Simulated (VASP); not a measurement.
# LaB2Rh3 (P6/mmm) in VASP: further runs

Runs on LaB2Rh3. Level: PBEsol. Tasks: single point.

Program: VASP 6.6.1. These are calculated values, not measurements. Logs are shortened: lines on timing, memory, paths and dates and some standing lists are left out, and cuts for length are marked.

### 1 The cell of the first run

The structure is hexagonal, space group P6/mmm (No. 191). The conventional cell has a = 5.456 Å, b = 5.456 Å, c = 3.106 Å, α = 90.00°, β = 90.00°, γ = 120.00°. Within 4.1 Å of La (site symmetry 6/mmm) lie 2 La at 3.11 Å and 12 Rh at 3.14 Å and 6 B at 3.15 Å. Within 2.9 Å of B (site symmetry -6m2) lie 6 Rh at 2.21 Å. Rh (site symmetry mmm) has 4 B at 2.21 Å and 4 Rh at 2.73 Å within 2.9 Å.

### 2 Single point, PBEsol

INCAR

```
SYSTEM = LaB2Rh3
  PREC = Accurate
  ENCUT = 500
  EDIFF = 1E-6
  ISMEAR = 0
  SIGMA = 0.1
  LREAL = .False.
  LASPH = .True.
  NELM = 200
  ALGO = Normal
  ISIF = 2
  LWAVE = .False.
  LCHARG = .False.
  GGA = PS
  NBANDS = 40
  GGA_COMPAT = .False.
  LMAXMIX = 6
```

KPOINTS

```
regular mesh
0
Gamma
  12 12 16
  0 0 0
```

POSCAR

```
LaB2Rh3
1.0
    5.4558258080      0.0000000000      0.0000000000
   -2.7279129040      4.7248837483      0.0000000000
    0.0000000000      0.0000000000      3.1064047608
La B Rh
1 2 3
Direct
    0.0000000000      0.0000000000      0.0000000000
    0.3333333333      0.6666666667      0.0000000000
    0.6666666667      0.3333333333      0.0000000000
    0.5000000000      0.0000000000      0.5000000000
    0.5000000000      0.5000000000      0.5000000000
    0.0000000000      0.5000000000      0.5000000000
```

Potentials or basis: VASP PAW PBE potentials, release 64 (La, B, Rh_pv).

Run with:

```bash
cat potpaw_PBE.64/La/POTCAR potpaw_PBE.64/B/POTCAR potpaw_PBE.64/Rh_pv/POTCAR > POTCAR
mpirun -np 1 vasp_std > vasp.out
```

OUTCAR:

```text
SYSTEM = LaB2Rh3
   PREC = Accurate
   ENCUT = 500
   EDIFF = 1E-6
   ISMEAR = 0
   LREAL = .False.
   LASPH = .True.
   NELM = 200
   ISIF = 2
   GGA = PS

 ion  position               nearest neighbor table
   1  0.000  0.000  0.000-   5 3.14   6 3.14   5 3.14   6 3.14   6 3.14   6 3.14   5 3.14   5 3.14
                             4 3.14   4 3.14   4 3.14   4 3.14
   2  0.333  0.667  0.000-   4 2.21   4 2.21   6 2.21   6 2.21   5 2.21   5 2.21
   3  0.667  0.333  0.000-   4 2.21   4 2.21   6 2.21   6 2.21   5 2.21   5 2.21
   4  0.500  0.000  0.500-   2 2.21   3 2.21   2 2.21   3 2.21   5 2.73   6 2.73   5 2.73   6 2.73
                             1 3.14   1 3.14   1 3.14   1 3.14
   5  0.500  0.500  0.500-   2 2.21   3 2.21   2 2.21   3 2.21   4 2.73   4 2.73   6 2.73   6 2.73
                             1 3.14   1 3.14   1 3.14   1 3.14
   6  0.000  0.500  0.500-   2 2.21   3 2.21   2 2.21   3 2.21   4 2.73   4 2.73   5 2.73   5 2.73
                             1 3.14   1 3.14   1 3.14   1 3.14

  LATTYP: Found a hexagonal cell.
 ALAT       =     5.4558258080
 C/A-ratio  =     0.5693738895

  Lattice vectors:

 A1 = (   5.4558258080,   0.0000000000,   0.0000000000)
 A2 = (  -2.7279129040,   4.7248837483,   0.0000000000)
 A3 = (   0.0000000000,   0.0000000000,   3.1064047608)

Analysis of symmetry for initial positions (statically):
=====================================================================
 Subroutine PRICEL returns:
 Original cell was already a primitive cell.

 Routine SETGRP: Setting up the symmetry group for a
 hexagonal supercell.

 Subroutine GETGRP returns: Found 24 space group operations
 (whereof 24 operations were pure point group operations)
 out of a pool of 24 trial point group operations.

The static configuration has the point symmetry D_6h.

Analysis of symmetry for dynamics (positions and initial velocities):
=====================================================================
 Subroutine PRICEL returns:
 Original cell was already a primitive cell.

 Routine SETGRP: Setting up the symmetry group for a
 hexagonal supercell.

 Subroutine GETGRP returns: Found 24 space group operations
 (whereof 24 operations were pure point group operations)
 out of a pool of 24 trial point group operations.

The dynamic configuration has the point symmetry D_6h.

 Subroutine INISYM returns: Found 24 space group operations
 (whereof 24 operations are pure point group operations),
 and found     1 'primitive' translations

----------------------------------------------------------------------------------------

                                     Primitive cell

  volume of cell :      80.0773

  direct lattice vectors                    reciprocal lattice vectors
     5.455825808  0.000000000  0.000000000     0.183290309  0.105822709  0.000000000
    -2.727912904  4.724883748  0.000000000     0.000000000  0.211645419  0.000000000
     0.000000000  0.000000000  3.106404761     0.000000000  0.000000000  0.321915551

  length of vectors
     5.455825808  5.455825808  3.106404761     0.211645419  0.211645419  0.321915551

  position of ions in fractional coordinates (direct lattice)
     0.000000000  0.000000000  0.000000000
     0.333333333  0.666666667  0.000000000
     0.666666667  0.333333333  0.000000000
     0.500000000  0.000000000  0.500000000
     0.500000000  0.500000000  0.500000000
     1.000000000  0.500000000  0.500000000

  ion indices of the primitive-cell ions
   primitive index   ion index
                 1           1
                 2           2
                 3           3
                 4           4
                 5           5
                 6           6

----------------------------------------------------------------------------------------

 KPOINTS: regular mesh

Automatic generation of k-mesh.
 Grid dimensions read from file:
 generate k-points for:   12   12   16

 Generating k-lattice:

  Cartesian coordinates                     Fractional coordinates (reciprocal lattice)
     0.015274192  0.008818559  0.000000000     0.083333333 -0.000000000  0.000000000
     0.000000000  0.017637118  0.000000000     0.000000000  0.083333333  0.000000000
     0.000000000  0.000000000  0.020119722     0.000000000  0.000000000  0.062500000

  Length of vectors
     0.017637118  0.017637118  0.020119722

  Shift w.r.t. Gamma in fractional coordinates (k-lattice)
     0.000000000  0.000000000  0.000000000

 Subroutine IBZKPT returns following result:
 ===========================================

 Found    171 irreducible k-points:

 Following reciprocal coordinates:
            Coordinates               Weight
  0.000000  0.000000  0.000000      1.000000
  0.083333  0.000000  0.000000      6.000000
  0.166667 -0.000000  0.000000      6.000000
  0.250000 -0.000000  0.000000      6.000000
  0.333333  0.000000  0.000000      6.000000
  0.416667  0.000000  0.000000      6.000000
[... 16 lines left out ...]
  0.250000 -0.000000  0.062500     12.000000
  0.333333  0.000000  0.062500     12.000000
 [... further k-points ...]
   k-points           NKPTS =    171   k-points in BZ     NKDIM =    171   number of bands    NBANDS=     40
   number of dos      NEDOS =    301   number of ions     NIONS =      6
   total plane-waves  NPLWV =  38400
   dimension x,y,z NGX =    40 NGY =   40 NGZ =   24
   dimension x,y,z NGXF=    80 NGYF=   80 NGZF=   48
   ions per type =               1   2   3
   NGX,Y,Z   is equivalent  to a cutoff of  12.19, 12.19, 12.84 a.u.
   NGXF,Y,Z  is equivalent  to a cutoff of  24.38, 24.38, 25.69 a.u.
 SYSTEM =  LaB2Rh3
   PREC   = accura    normal or accurate (medium, high low for compatibility)
   ISTART =      0    job   : 0-new  1-cont  2-samecut
   ICHARG =      2    charge: 1-file 2-atom 10-const
   ISPIN  =      1    spin polarized calculation?
   LNONCOLLINEAR =      F non collinear calculations
   LSORBIT =      F    spin-orbit coupling
   LASPH  =      T    aspherical Exc in radial PAW
   ENCUT  =  500.0 eV  36.75 Ry    6.06 a.u.   9.95  9.95  5.66*2*pi/ulx,y,z
   NELM   =    200;   NELMIN=  2; NELMDL= -5     # of ELM steps
   EDIFF  = 0.1E-05   stopping-criterion for ELM
   LREAL  =      F    real-space projection
   EDIFFG = 0.1E-04   stopping-criterion for IOM
   NSW    =      0    number of steps for IOM
   IBRION =     -1    ionic relax: 0-MD 1-quasi-New 2-CG
   NFREE  =      0    steps in history (QN), initial steepest desc. (CG)
   ISIF   =      2    stress and relaxation
   ISYM   =      2    0-nonsym 1-usesym 2-fastsym
   POTIM  = 0.5000    time-step for ionic-motion
   TEBEG  =    0.0;   TEEND  =   0.0 temperature during run
   PSTRESS=    0.0 pullay stress
   NELECT =      62.0000    total number of electrons
   NUPDOWN=      -1.0000    fix difference up-down
   EMIN   =  10.00;   EMAX   =-10.00  energy-range for DOS
   EFERMI =   0.00;   METHOD = LEGACY
   ISMEAR =     0;   SIGMA  =   0.10  broadening in eV -4-tet -1-fermi 0-gaus
   EFERMI_NEDOS =   21; number of points for ismear=-14 and -15
   IALGO  =     38    algorithm
   IMIX   =      4    mixing-type and parameters
     AMIX     =   0.40;   BMIX     =  1.00
     AMIX_MAG =   1.60;   BMIX_MAG =  1.00
  volume/ion in A,a.u.               =      13.35        90.06
  Fermi-wavevector in a.u.,A,eV,Ry     =   1.503265  2.840759 30.746517  2.259805
  Thomas-Fermi vector in A             =   2.614398
   LORBIT       =      0    0 simple, 1 ext, 2 COOP (PROOUT), +10 PAW based schemes
   GGA     = PS    functional components
   LHFCALC =     F    Hartree Fock is set to
   AEXX    =    0.0000 exact exchange contribution
   IVDW    =     0    specifies the selected vdW correction
   LEPSILON=     F    determine dielectric tensor
   LRPA    =     F    only Hartree local field effects (RPA)
 non-spin polarized calculation
 Gauss-broadening in eV      SIGMA  =   0.10
  energy-cutoff  :      500.00
  volume of cell :       80.08
 maximum number of plane-waves:      2055
 NGX is ok and might be reduce to    40
   NGX = 19   NGY = 19   NGZ = 11

 number of electron      61.9999993 magnetization

 Free energy of the ion-electron system (eV)
  ---------------------------------------------------
  ext. energy  EPLUGINS =         0.00000000
  ---------------------------------------------------
  free energy    TOTEN  =       -48.05453764 eV

  energy without entropy =      -48.03813043  energy(sigma->0) =      -48.04633403

 E-fermi :  11.1234     XC(G=0): -12.9843

 val. band max:       11.1174312006   @ k =   0.0833   0.0000   0.2500
 cond. band min:      11.1245819320   @ k =   0.3333   0.3333   0.5000
 fundamental gap:      0.0071507314
 Fermi energy:        11.1233962279

 k-point     1 :       0.0000    0.0000    0.0000
  band No.  band energies     occupation
      1     -35.9749      2.00000
      2     -35.6078      2.00000
      3     -35.6078      2.00000
      4     -35.5071      2.00000
      5     -35.4500      2.00000
      6     -35.4500      2.00000
[... 32 lines left out ...]
     39      14.0464      0.00000
     40      14.2665      0.00000

 k-point     2 :       0.0833    0.0000    0.0000
  band No.  band energies     occupation
      1     -35.9688      2.00000
      2     -35.6114      2.00000
      3     -35.6056      2.00000
      4     -35.5063      2.00000
      5     -35.4509      2.00000
      6     -35.4500      2.00000
[... 32 lines left out ...]
     39      14.0458      0.00000
     40      14.2797      0.00000

 k-point     3 :       0.1667   -0.0000    0.0000
  band No.  band energies     occupation
      1     -35.9510      2.00000
      2     -35.6221      2.00000
      3     -35.5991      2.00000
      4     -35.5038      2.00000
      5     -35.4534      2.00000
      6     -35.4500      2.00000
[... 853 lines left out ...]
  band No.  band energies     occupation
      1     -35.9232      2.00000
      2     -35.6394      2.00000
      3     -35.5897      2.00000
      4     -35.5036      2.00000
      5     -35.4609      2.00000
      6     -35.4536      2.00000
[... 32 lines left out ...]
     39      14.0734      0.00000
     40      14.3184      0.00000

 k-point    24 :       0.3333    0.0000    0.0625
  band No.  band energies     occupation
      1     -35.8904      2.00000
      2     -35.6629      2.00000
      3     -35.5802      2.00000
      4     -35.4988      2.00000
      5     -35.4657      2.00000
      6     -35.4536      2.00000
[... 32 lines left out ...]
     39      14.1045      0.00000
     40      14.2689      0.00000

 [... further k-points ...]

------------------------ aborting loop because EDIFF is reached ----------------------------------------

  FORCE on cell =-STRESS in cart. coord.  units (eV):
  Direction    XX          YY          ZZ          XY          YZ          ZX
  --------------------------------------------------------------------------------------
  -------------------------------------------------------------------------------------
  Total       -0.0195841     -0.0195841      0.0291428      0.0000000     -0.0000000      0.0000000
  in kB       -0.3918370     -0.3918370      0.5830852      0.0000000     -0.0000000      0.0000000
  external PRESSURE =      -0.0668629 kB  Pullay stress =       0.0000000 kB

 VOLUME and BASIS-vectors are now :
 -----------------------------------------------------------------------------
  energy-cutoff  :      500.00
  volume of cell :       80.08
      direct lattice vectors                 reciprocal lattice vectors
     5.455825808  0.000000000  0.000000000     0.183290309  0.105822709  0.000000000
    -2.727912904  4.724883748  0.000000000     0.000000000  0.211645419  0.000000000
     0.000000000  0.000000000  3.106404761     0.000000000  0.000000000  0.321915551

 POSITION                                       TOTAL-FORCE (eV/Angst)
 -----------------------------------------------------------------------------------
      0.00000      0.00000      0.00000         0.000000     -0.000000     -0.000000
     -0.00000      3.14992      0.00000         0.000000     -0.000000     -0.000000
      2.72791      1.57496      0.00000        -0.000000      0.000000      0.000000
      2.72791      0.00000      1.55320         0.000000     -0.000000     -0.000000
      1.36396      2.36244      1.55320         0.000000     -0.000000     -0.000000
     -1.36396      2.36244      1.55320         0.000000     -0.000000     -0.000000
 -----------------------------------------------------------------------------------
    total drift:                               -0.000000      0.000000     -0.000000

  FREE ENERGIE OF THE ION-ELECTRON SYSTEM (eV)
  ---------------------------------------------------
  free  energy   TOTEN  =       -48.0545376366 eV

  energy  without entropy=      -48.0381304332  energy(sigma->0) =      -48.04633403
```

Run time: 8.6 min. Hardware: 1 thread of Intel Xeon 6975P-C (Granite Rapids), shared host; peak memory 0.56 GiB.

Results:

```yaml
Free_energy: -48.0545 eV
Pressure: 0.0 GPa
Band_gap_on_the_k_mesh: zero (bands 31 and 32 overlap by 1.13 eV)
```

Caveat: the PAW data sets were made with another functional, which shifts forces and pressure a little; spin-orbit coupling is left out, which moves the levels of the heavy elements.

### 3 Single point, PBEsol

INCAR

```
  PREC = Accurate
  ENCUT = 500
  EDIFF = 1E-6
  ISMEAR = 0
  SIGMA = 0.1
  LREAL = False
  LASPH = True
  NELM = 200
  ALGO = Normal
  ISIF = 2
  LWAVE = False
  LCHARG = False
  GGA = PS
  NBANDS = 40
  GGA_COMPAT = False
  LMAXMIX = 6
```

KPOINTS

```
regular mesh
0
Gamma
  12 12 16
```

POSCAR is that of step 2.

Potentials or basis: VASP PAW PBE potentials, release 64 (La, B, Rh_pv).

Run with:

```bash
cat potpaw_PBE.64/La/POTCAR potpaw_PBE.64/B/POTCAR potpaw_PBE.64/Rh_pv/POTCAR > POTCAR
mpirun -np 1 vasp_std > vasp.out
```

OUTCAR:

```text
PREC = Accurate
   ENCUT = 500
   EDIFF = 1E-6
   ISMEAR = 0
   LREAL = False
   LASPH = True
   NELM = 200
   ISIF = 2
   GGA = PS

 ion  position               nearest neighbor table
   1  0.000  0.000  0.000-   5 3.14   6 3.14   5 3.14   6 3.14   6 3.14   6 3.14   5 3.14   5 3.14
                             4 3.14   4 3.14   4 3.14   4 3.14
   2  0.333  0.667  0.000-   4 2.21   4 2.21   6 2.21   6 2.21   5 2.21   5 2.21
   3  0.667  0.333  0.000-   4 2.21   4 2.21   6 2.21   6 2.21   5 2.21   5 2.21
   4  0.500  0.000  0.500-   2 2.21   3 2.21   2 2.21   3 2.21   5 2.73   6 2.73   5 2.73   6 2.73
                             1 3.14   1 3.14   1 3.14   1 3.14
   5  0.500  0.500  0.500-   2 2.21   3 2.21   2 2.21   3 2.21   4 2.73   4 2.73   6 2.73   6 2.73
                             1 3.14   1 3.14   1 3.14   1 3.14
   6  0.000  0.500  0.500-   2 2.21   3 2.21   2 2.21   3 2.21   4 2.73   4 2.73   5 2.73   5 2.73
                             1 3.14   1 3.14   1 3.14   1 3.14

  LATTYP: Found a hexagonal cell.
 ALAT       =     5.4558258080
 C/A-ratio  =     0.5693738895

  Lattice vectors:

 A1 = (   5.4558258080,   0.0000000000,   0.0000000000)
 A2 = (  -2.7279129040,   4.7248837483,   0.0000000000)
 A3 = (   0.0000000000,   0.0000000000,   3.1064047608)

[... 190 lines left out ...]
 k-point     1 :       0.0000    0.0000    0.0000
  band No.  band energies     occupation
      1     -35.9749      2.00000
      2     -35.6078      2.00000
      3     -35.6078      2.00000
      4     -35.5071      2.00000
      5     -35.4500      2.00000
      6     -35.4500      2.00000
[... 1021 lines left out ...]
     39      14.1045      0.00000
     40      14.2689      0.00000

 [... further k-points ...]

------------------------ aborting loop because EDIFF is reached ----------------------------------------

  FORCE on cell =-STRESS in cart. coord.  units (eV):
  Direction    XX          YY          ZZ          XY          YZ          ZX
  --------------------------------------------------------------------------------------
  -------------------------------------------------------------------------------------
  Total       -0.0195841     -0.0195841      0.0291428      0.0000000     -0.0000000      0.0000000
  in kB       -0.3918370     -0.3918370      0.5830852      0.0000000     -0.0000000      0.0000000
  external PRESSURE =      -0.0668629 kB  Pullay stress =       0.0000000 kB

 VOLUME and BASIS-vectors are now :
 -----------------------------------------------------------------------------
  energy-cutoff  :      500.00
  volume of cell :       80.08
      direct lattice vectors                 reciprocal lattice vectors
     5.455825808  0.000000000  0.000000000     0.183290309  0.105822709  0.000000000
    -2.727912904  4.724883748  0.000000000     0.000000000  0.211645419  0.000000000
     0.000000000  0.000000000  3.106404761     0.000000000  0.000000000  0.321915551

 POSITION                                       TOTAL-FORCE (eV/Angst)
 -----------------------------------------------------------------------------------
      0.00000      0.00000      0.00000         0.000000     -0.000000     -0.000000
     -0.00000      3.14992      0.00000         0.000000     -0.000000     -0.000000
      2.72791      1.57496      0.00000        -0.000000      0.000000      0.000000
      2.72791      0.00000      1.55320         0.000000     -0.000000     -0.000000
      1.36396      2.36244      1.55320         0.000000     -0.000000     -0.000000
     -1.36396      2.36244      1.55320         0.000000     -0.000000     -0.000000
 -----------------------------------------------------------------------------------
    total drift:                               -0.000000      0.000000     -0.000000

  FREE ENERGIE OF THE ION-ELECTRON SYSTEM (eV)
  ---------------------------------------------------
  free  energy   TOTEN  =       -48.0545376366 eV

  energy  without entropy=      -48.0381304332  energy(sigma->0) =      -48.04633403
```

Run time: 8.1 min. Hardware: 1 thread of Intel Xeon 6975P-C (Granite Rapids), shared host; peak memory 0.56 GiB.

What came out:

```yaml
Free_energy: -48.0545 eV
Pressure: 0.0 GPa
Band_gap_on_the_k_mesh: zero (bands 31 and 32 overlap by 1.13 eV)
```

Levels at points of the mesh, in eV from the Fermi level:
```tsv
k point	band 28	band 29	band 30	band 31	band 32	band 33	band 34	band 35
(0.00, 0.00, 0.00)	-1.25	-0.99	-0.06	-0.06	0.46	0.58	1.21	2.08
(0.50, 0.00, 0.00)	-2.04	-2.03	-1.47	-1.15	0.02	1.41	1.85	2.24
(0.00, 0.00, 0.50)	-1.53	-1.53	-1.14	-1.14	-0.42	-0.28	-0.28	0.49
(0.50, 0.00, 0.50)	-1.48	-1.12	-0.57	-0.29	-0.18	-0.15	1.42	2.07
```

Caveat: the PAW data sets were made with another functional, which shifts forces and pressure a little; spin-orbit coupling is left out, which moves the levels of the heavy elements.
